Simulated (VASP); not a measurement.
# CdPbS2 (P1) in VASP: further runs

Runs on CdPbS2. Level: PBEsol. Tasks: single point.

Everything below comes from runs of VASP 6.6.1. Logs are shortened: lines on timing, memory, paths and dates and some standing lists are left out, and cuts for length are marked.

### 1 The cell of the first run

The typed cell holds 16 atoms: a = 8.286 Å, b = 8.286 Å, c = 8.286 Å, α = 60.25°, β = 60.25°, γ = 60.25°.

### 2 Single point, PBEsol

The input, INCAR:

```
SYSTEM = CdPbS2
PREC     = Accurate       ! precision mode
ENCUT    = 520            ! plane-wave cutoff, eV
EDIFF    = 1E-6           ! SCF threshold, eV
ISMEAR   = -1             ! smearing method
SIGMA    = 0.1551         ! smearing width, eV
LREAL    = Auto         
LASPH    = .True.         ! aspherical terms in the spheres
NELM     = 80             ! most SCF steps
ALGO     = Normal         ! electronic algorithm
ISIF     = 2              ! what is computed and relaxed
LWAVE    = .False.        ! write WAVECAR
LCHARG   = .True.         ! write CHGCAR
GGA      = PS             ! functional
LELF     = .True.         ! ELF
LVHAR    = .True.       
NBANDS   = 90             ! bands
```

The input, KPOINTS:

```
Automatic mesh
0
Gamma
  2 2 2
  0.5 0.5 0.5
```

The input, POSCAR:

```
CdPbS2
1.0
   -4.1585667330      2.4009496228     -6.7524766051
    4.1585667330      2.4009496228     -6.7524766051
    0.0000000000     -4.8018992455     -6.7524766052
Cd Pb S
4 4 8
Direct
    0.5322248603      0.0075154736      0.4693839324
   -0.0352086773      0.5090026208      0.5109164655
    0.5154532943      0.5257469851     -0.0254719176
   -0.0412619023      0.0265145741      0.0001146230
    0.0057250056      0.4918119509     -0.0037593109
    0.4933385015     -0.0052440951      0.0161859042
    0.0034169420     -0.0458077100      0.5453481566
    0.5221928664      0.5031617902      0.4816019158
    0.7752073919      0.2423148974      0.7304625894
    0.2408503796      0.7712259012      0.8023754702
    0.7594099032      0.7738509363      0.2167240462
    0.2494565946      0.2377109612      0.2825444038
    0.2602440090      0.7358985138      0.2393044825
    0.7001620459      0.2711303350      0.2328222685
    0.2108062164      0.3190550504      0.7196238471
    0.7453592921      0.7700726144      0.6796433031
```

Potentials or basis: VASP PAW PBE potentials, release 64 (Cd, Pb_d, S).

On the command line:

```sh
$ cat potpaw_PBE.64/Cd/POTCAR potpaw_PBE.64/Pb_d/POTCAR potpaw_PBE.64/S/POTCAR > POTCAR
$ mpirun -np 1 vasp_std > vasp.out
```

OUTCAR:

```text
SYSTEM = CdPbS2
   PREC = Accurate
   ENCUT = 520
   EDIFF = 1E-6
   ISMEAR = -1
   LREAL = Auto
   LASPH = .True.
   NELM = 80
   ISIF = 2
   GGA = PS

 ion  position               nearest neighbor table
   1  0.532  0.008  0.469-  16 2.50  14 2.57  12 2.79  11 2.86  10 3.16   4 3.73
   2  0.965  0.509  0.511-  16 2.55  15 2.69   9 2.70  12 2.95  11 2.96  13 3.08   8 3.82
   3  0.515  0.526  0.975-  14 2.63  10 2.66  13 2.80  16 2.83   9 3.10  12 3.26
   4  0.959  0.027  0.000-  11 2.66   9 2.69  10 2.71  14 2.81  13 3.19  15 3.20   1 3.73   7 3.92
                             6 3.93
   5  0.006  0.492  0.996-  15 2.68  11 2.96  10 3.07  14 3.12  12 3.12  16 3.40   7 3.80   8 4.03
                             6 4.10
   6  0.493  0.995  0.016-  11 2.75  13 2.89  12 2.99   9 3.12  16 3.33  15 3.41   4 3.93   8 3.98
                             7 4.09   5 4.10
   7  0.003  0.954  0.545-  16 2.71   9 2.81  10 2.95  13 3.10  12 3.11   5 3.80   4 3.92   8 4.06
                             6 4.09
   8  0.522  0.503  0.482-  14 2.87   9 2.95  15 2.96  13 2.96  11 2.99  10 3.46   2 3.82   6 3.98
                             5 4.03   7 4.06
   9  0.775  0.242  0.730-   4 2.69   2 2.70   7 2.81   8 2.95   3 3.10   6 3.12
  10  0.241  0.771  0.802-   3 2.66   4 2.71   7 2.95   5 3.07   1 3.16   8 3.46
  11  0.759  0.774  0.217-   4 2.66   6 2.75   1 2.86   2 2.96   5 2.96   8 2.99
  12  0.249  0.238  0.283-   1 2.79   2 2.95   6 2.99   7 3.11   5 3.12   3 3.26
  13  0.260  0.736  0.239-   3 2.80   6 2.89   8 2.96   2 3.08   7 3.10   4 3.19
  14  0.700  0.271  0.233-   1 2.57   3 2.63   4 2.81   8 2.87   5 3.12
  15  0.211  0.319  0.720-   5 2.68   2 2.69   8 2.96   4 3.20   6 3.41
  16  0.745  0.770  0.680-   1 2.50   2 2.55   7 2.71   3 2.83   6 3.33   5 3.40

  LATTYP: Found a trigonal (rhomboedric) cell.
 ALAT       =     8.2857815966
 COS(alpha) =     0.4962090258

  Lattice vectors:

 A1 = (  -4.1585667330,   2.4009496228,  -6.7524766051)
 A2 = (   4.1585667330,   2.4009496228,  -6.7524766051)
 A3 = (   0.0000000000,  -4.8018992455,  -6.7524766052)

Analysis of symmetry for initial positions (statically):
=====================================================================
 Subroutine PRICEL returns:
 Original cell was already a primitive cell.

 Routine SETGRP: Setting up the symmetry group for a
 trigonal (rhombohedral) supercell.

 Subroutine GETGRP returns: Found  1 space group operations
 (whereof  1 operations were pure point group operations)
 out of a pool of 12 trial point group operations.

The static configuration has the point symmetry C_1 .

Analysis of symmetry for dynamics (positions and initial velocities):
=====================================================================
 Subroutine PRICEL returns:
 Original cell was already a primitive cell.

 Routine SETGRP: Setting up the symmetry group for a
 trigonal (rhombohedral) supercell.

 Subroutine GETGRP returns: Found  1 space group operations
 (whereof  1 operations were pure point group operations)
 out of a pool of 12 trial point group operations.

The dynamic configuration has the point symmetry C_1 .

 Subroutine INISYM returns: Found  1 space group operations
 (whereof  1 operations are pure point group operations),
 and found     1 'primitive' translations

----------------------------------------------------------------------------------------

                                     Primitive cell

  volume of cell :     404.5210

  direct lattice vectors                    reciprocal lattice vectors
    -4.158566733  2.400949623 -6.752476605    -0.120233732  0.069416978 -0.049364604
     4.158566733  2.400949623 -6.752476605     0.120233732  0.069416978 -0.049364604
     0.000000000 -4.801899245 -6.752476605     0.000000000 -0.138833956 -0.049364604

  length of vectors
     8.285781597  8.285781597  8.285781597     0.147349012  0.147349012  0.147349012

  position of ions in fractional coordinates (direct lattice)
     0.532224860  0.007515474  0.469383932
     0.964791323  0.509002621  0.510916466
     0.515453294  0.525746985  0.974528082
     0.958738098  0.026514574  0.000114623
     0.005725006  0.491811951  0.996240689
     0.493338501  0.994755905  0.016185904
[... 8 lines left out ...]
     0.210806216  0.319055050  0.719623847
     0.745359292  0.770072614  0.679643303

  ion indices of the primitive-cell ions
   primitive index   ion index
                 1           1
                 2           2
                 3           3
                 4           4
                 5           5
                 6           6
[... 8 lines left out ...]
                15          15
                16          16

----------------------------------------------------------------------------------------

 KPOINTS: Automatic mesh

Automatic generation of k-mesh.
 Grid dimensions read from file:
 generate k-points for:    2    2    2

 Generating k-lattice:

  Cartesian coordinates                     Fractional coordinates (reciprocal lattice)
    -0.060116866  0.034708489 -0.024682302     0.500000000 -0.000000000 -0.000000000
     0.060116866  0.034708489 -0.024682302    -0.000000000  0.500000000 -0.000000000
     0.000000000 -0.069416978 -0.024682302     0.000000000  0.000000000  0.500000000

  Length of vectors
     0.073674506  0.073674506  0.073674506

  Shift w.r.t. Gamma in fractional coordinates (k-lattice)
     0.500000000  0.500000000  0.500000000

 Subroutine IBZKPT returns following result:
 ===========================================

 Found      4 irreducible k-points:

 Following reciprocal coordinates:
            Coordinates               Weight
  0.250000  0.250000  0.250000      2.000000
 -0.250000  0.250000  0.250000      2.000000
  0.250000 -0.250000  0.250000      2.000000
  0.250000  0.250000 -0.250000      2.000000
   k-points           NKPTS =      4   k-points in BZ     NKDIM =      4   number of bands    NBANDS=     90
   number of dos      NEDOS =    301   number of ions     NIONS =     16
   total plane-waves  NPLWV = 262144
   dimension x,y,z NGX =    64 NGY =   64 NGZ =   64
   dimension x,y,z NGXF=   128 NGYF=  128 NGZF=  128
   ions per type =               4   4   8
   NGX,Y,Z   is equivalent  to a cutoff of  12.84, 12.84, 12.84 a.u.
   NGXF,Y,Z  is equivalent  to a cutoff of  25.68, 25.68, 25.68 a.u.
 SYSTEM =  CdPbS2
   PREC   = accura    normal or accurate (medium, high low for compatibility)
   ISTART =      0    job   : 0-new  1-cont  2-samecut
   ICHARG =      2    charge: 1-file 2-atom 10-const
   ISPIN  =      1    spin polarized calculation?
   LNONCOLLINEAR =      F non collinear calculations
   LSORBIT =      F    spin-orbit coupling
   LASPH  =      T    aspherical Exc in radial PAW
   ENCUT  =  520.0 eV  38.22 Ry    6.18 a.u.  15.41 15.41 15.41*2*pi/ulx,y,z
   NELM   =     80;   NELMIN=  2; NELMDL= -5     # of ELM steps
   EDIFF  = 0.1E-05   stopping-criterion for ELM
   LREAL  =      T    real-space projection
   EDIFFG = 0.1E-04   stopping-criterion for IOM
   NSW    =      0    number of steps for IOM
   IBRION =     -1    ionic relax: 0-MD 1-quasi-New 2-CG
   NFREE  =      0    steps in history (QN), initial steepest desc. (CG)
   ISIF   =      2    stress and relaxation
   ISYM   =      2    0-nonsym 1-usesym 2-fastsym
   POTIM  = 0.5000    time-step for ionic-motion
   TEBEG  =    0.0;   TEEND  =   0.0 temperature during run
   PSTRESS=    0.0 pullay stress
   NELECT =     152.0000    total number of electrons
   NUPDOWN=      -1.0000    fix difference up-down
   EMIN   =  10.00;   EMAX   =-10.00  energy-range for DOS
   EFERMI =   0.00;   METHOD = LEGACY
   ISMEAR =    -1;   SIGMA  =   0.16  broadening in eV -4-tet -1-fermi 0-gaus
   EFERMI_NEDOS =   21; number of points for ismear=-14 and -15
   IALGO  =     38    algorithm
   IMIX   =      4    mixing-type and parameters
     AMIX     =   0.40;   BMIX     =  1.00
     AMIX_MAG =   1.60;   BMIX_MAG =  1.00
  volume/ion in A,a.u.               =      25.28       170.62
  Fermi-wavevector in a.u.,A,eV,Ry     =   1.181342  2.232413 18.987870  1.395569
  Thomas-Fermi vector in A             =   2.317617
   LORBIT       =      0    0 simple, 1 ext, 2 COOP (PROOUT), +10 PAW based schemes
   GGA     = PS    functional components
   LHFCALC =     F    Hartree Fock is set to
   AEXX    =    0.0000 exact exchange contribution
   IVDW    =     0    specifies the selected vdW correction
   LEPSILON=     F    determine dielectric tensor
   LRPA    =     F    only Hartree local field effects (RPA)
 non-spin polarized calculation
  energy-cutoff  :      520.00
  volume of cell :      404.52
 maximum number of plane-waves:     10888
 NGX is ok and might be reduce to    64
   NGX = 31   NGY = 31   NGZ = 31

 number of electron     152.0000008 magnetization

 Free energy of the ion-electron system (eV)
  ---------------------------------------------------
  ext. energy  EPLUGINS =         0.00000000
  ---------------------------------------------------
  free energy    TOTEN  =       -62.35245377 eV

  energy without entropy =      -62.33079070  energy(sigma->0) =      -62.34162224

 E-fermi :   4.1613     XC(G=0):  -9.7895

 val. band max:        3.3687508153   @ k =   0.2500   0.2500  -0.2500
 cond. band min:       4.9523448191   @ k =   0.2500   0.2500   0.2500
 fundamental gap:      1.5835940037
 Fermi energy:         4.1612849917

 k-point     1 :       0.2500    0.2500    0.2500
  band No.  band energies     occupation
      1     -12.9504      2.00000
      2     -12.9274      2.00000
      3     -12.9197      2.00000
      4     -12.9025      2.00000
      5     -12.8869      2.00000
      6     -12.8769      2.00000
[... 80 lines left out ...]
     87       7.2386      0.00000
     88       7.3034      0.00000

 k-point     2 :      -0.2500    0.2500    0.2500
  band No.  band energies     occupation
      1     -12.9283      2.00000
      2     -12.9146      2.00000
      3     -12.9066      2.00000
      4     -12.9033      2.00000
      5     -12.8814      2.00000
      6     -12.8732      2.00000
[... 80 lines left out ...]
     87       7.5003      0.00000
     88       7.5838      0.00000

 k-point     3 :       0.2500   -0.2500    0.2500
  band No.  band energies     occupation
      1     -12.9303      2.00000
      2     -12.9174      2.00000
      3     -12.9072      2.00000
      4     -12.8958      2.00000
      5     -12.8856      2.00000
      6     -12.8752      2.00000
[... 80 lines left out ...]
     87       7.2621      0.00000
     88       7.4814      0.00000

 k-point     4 :       0.2500    0.2500   -0.2500
  band No.  band energies     occupation
      1     -12.9316      2.00000
      2     -12.9161      2.00000
      3     -12.9061      2.00000
      4     -12.8952      2.00000
      5     -12.8824      2.00000
      6     -12.8704      2.00000
[... 80 lines left out ...]
     87       7.3445      0.00000
     88       7.5672      0.00000
 [bands above 88 left out]

------------------------ aborting loop because EDIFF is reached ----------------------------------------

  FORCE on cell =-STRESS in cart. coord.  units (eV):
  Direction    XX          YY          ZZ          XY          YZ          ZX
  --------------------------------------------------------------------------------------
  -------------------------------------------------------------------------------------
  Total       -9.7154643     -8.0717680    -10.2313984     -0.9209172     -1.2118585     -0.7581532
  in kB      -38.4798245    -31.9696728    -40.5232731     -3.6474564     -4.7997813     -3.0028006
  external PRESSURE =     -36.9909234 kB  Pullay stress =       0.0000000 kB

 VOLUME and BASIS-vectors are now :
 -----------------------------------------------------------------------------
  energy-cutoff  :      520.00
  volume of cell :      404.52
      direct lattice vectors                 reciprocal lattice vectors
    -4.158566733  2.400949623 -6.752476605    -0.120233732  0.069416978 -0.049364604
     4.158566733  2.400949623 -6.752476605     0.120233732  0.069416978 -0.049364604
     0.000000000 -4.801899245 -6.752476605     0.000000000 -0.138833956 -0.049364604

 POSITION                                       TOTAL-FORCE (eV/Angst)
 -----------------------------------------------------------------------------------
     -2.18204     -0.95804     -6.81409         0.725819     -0.093603      0.734957
     -1.89543      1.08514    -13.40171        -0.812115      0.375184      0.082087
      0.04281     -2.17972    -13.61116         0.368165     -0.364102      0.075145
     -3.87671      2.36499     -6.65367        -0.355073      0.208671     -0.187759
      2.02143     -3.58929    -10.08670        -0.426366     -0.128021     -0.515024
      2.08518      3.49512    -10.15762         0.695972     -0.262272      0.177563
[... 8 lines left out ...]
      0.45016     -2.18339     -8.43712        -0.630396     -0.052274      0.316228
      0.10277      0.37490    -14.82219         0.030985     -1.259875      0.219952
 -----------------------------------------------------------------------------------
    total drift:                                0.002358      0.008863     -0.013285

  FREE ENERGIE OF THE ION-ELECTRON SYSTEM (eV)
  ---------------------------------------------------
  free  energy   TOTEN  =       -62.3524537744 eV

  energy  without entropy=      -62.3307906967  energy(sigma->0) =      -62.34162224
```

It took 7.8 min on 1 thread of Oxide Virtual Turin-like, shared host; peak memory 0.54 GiB.

What came out:

| Item | Value |
| --- | --- |
| Free energy | -62.3525 eV |
| Pressure | -3.7 GPa |
| Largest force | 1.437 eV/Å |
| Band gap on the k mesh | 1.58 eV (least direct gap 1.69 eV) |

Forces in eV/Å, atoms in the order of the input:
```
Cd   0.726 -0.094  0.735
Cd  -0.812  0.375  0.082
Cd   0.368 -0.364  0.075
Cd  -0.355  0.209 -0.188
Pb  -0.426 -0.128 -0.515
Pb   0.696 -0.262  0.178
Pb  -0.405  1.182 -0.710
Pb   0.512 -0.332  0.480
S    0.474 -0.199 -0.521
S   -0.104  0.273  0.388
S    0.191 -0.482 -0.583
S    0.009  0.316  0.290
S    0.139  0.153 -0.155
S   -0.413  0.666 -0.092
S   -0.630 -0.052  0.316
S    0.031 -1.260  0.220
```

Stress tensor (GPa, compression positive):
```
-3.85 -0.36 -0.30
-0.36 -3.20 -0.48
-0.30 -0.48 -4.05
```

Levels at points of the mesh, in eV from the valence-band top:
```csv
k point,band 74,band 75,band 76,band 77,band 78,band 79
"(0.25, 0.25, 0.25)",-0.60,-0.55,-0.36,1.58,1.84,2.01
```

Caveat: the cell stands under tension; the atoms stand as in a frame of molecular dynamics; the PAW data sets were made with another functional, which shifts forces and pressure a little; spin-orbit coupling is left out, which moves the levels of the heavy elements; a shifted mesh leaves out Γ, where band edges can lie. A k mesh can miss the band edges.

### 3 Single point, PBEsol

The input, INCAR:

```
ALGO = Normal ; EDIFF = 1E-6
ENCUT = 520 ; GGA = PS
ISIF = 2 ; ISMEAR = -1
LASPH = True ; LCHARG = True
LELF = True ; LREAL = Auto
LVHAR = True ; LWAVE = False
NBANDS = 90 ; NELM = 80
PREC = Accurate ; SIGMA = 0.1551
```

KPOINTS is that of step 2.

The input, POSCAR:

```
CdPbS2
1.0
   -4.1585667330      2.4009496228     -6.7524766051
    4.1585667330      2.4009496228     -6.7524766051
    0.0000000000     -4.8018992455     -6.7524766052
Cd Pb S
4 4 8
Direct
    0.5478524349      0.0221164926      0.4345879776
   -0.0546852167      0.5080545805      0.5147209211
    0.5202469211      0.5545152181     -0.0450087010
   -0.0736401803      0.0507995686     -0.0032760283
    0.0166406198      0.4809443388     -0.0041511869
    0.4782928766     -0.0059376598      0.0341454644
    0.0181097899     -0.0877348504      0.5826868899
    0.5366974300      0.5072937898      0.4643642466
    0.7729847554      0.2551967437      0.7251845164
    0.2263631858      0.7788917726      0.8215900233
    0.7511235621      0.7937875401      0.2196653187
    0.2423372061      0.2195089082      0.2824018549
    0.2782347044      0.7449979246      0.2331912723
    0.7030040880      0.2968425164      0.1891475188
    0.2066481040      0.3543210979      0.6920555022
    0.7090107549      0.7628006817      0.6858736398
```

Potentials or basis: VASP PAW PBE potentials, release 64 (Cd, Pb_d, S).

On the command line:

```sh
$ cat potpaw_PBE.64/Cd/POTCAR potpaw_PBE.64/Pb_d/POTCAR potpaw_PBE.64/S/POTCAR > POTCAR
$ mpirun -np 1 vasp_std > vasp.out
```

Wall time 8.5 min (1 thread of Oxide Virtual Turin-like, shared host); peak memory 0.55 GiB.

It converged, with:

| Property | Result |
| --- | --- |
| Free energy | -61.7468 eV |
| Pressure | -0.8 GPa |
| Largest force | 1.258 eV/Å |
| Band gap on the k mesh | 1.50 eV (least direct gap 1.57 eV) |

Forces on the atoms (eV/Å):
```
Cd   0.820 -0.285  0.363
Cd  -0.698  0.521 -0.188
Cd   0.515 -1.010  0.545
Cd  -0.763  0.487 -0.150
Pb  -0.286 -0.203 -0.664
Pb   0.622  0.462  0.238
Pb   0.175  1.087 -0.236
Pb   0.456 -0.453  0.685
S    0.132 -0.155  0.267
S    0.037  0.030  0.437
S   -0.510 -0.452 -0.113
S    0.138 -0.102  0.115
S    0.151 -0.384  0.002
S   -0.418 -0.252 -0.412
S   -0.525  0.026  0.067
S    0.155  0.685 -0.955
```

Stress tensor (GPa, compression positive):
```
-1.79 -0.05  0.25
-0.05  0.70 -0.84
 0.25 -0.84 -1.32
```

Levels at points of the mesh, in eV from the valence-band top:
```csv
k point,band 72,band 73,band 74,band 75,band 76,band 77,band 78,band 79,band 80,band 81
"(0.25, 0.25, 0.25)",-0.96,-0.76,-0.64,-0.57,-0.53,1.50,1.66,1.94,2.20,2.34
```

Caveat: the atoms stand as in a frame of molecular dynamics; the PAW data sets were made with another functional, which shifts forces and pressure a little; spin-orbit coupling is left out, which moves the levels of the heavy elements; a shifted mesh leaves out Γ, where band edges can lie. A k mesh can miss the band edges.
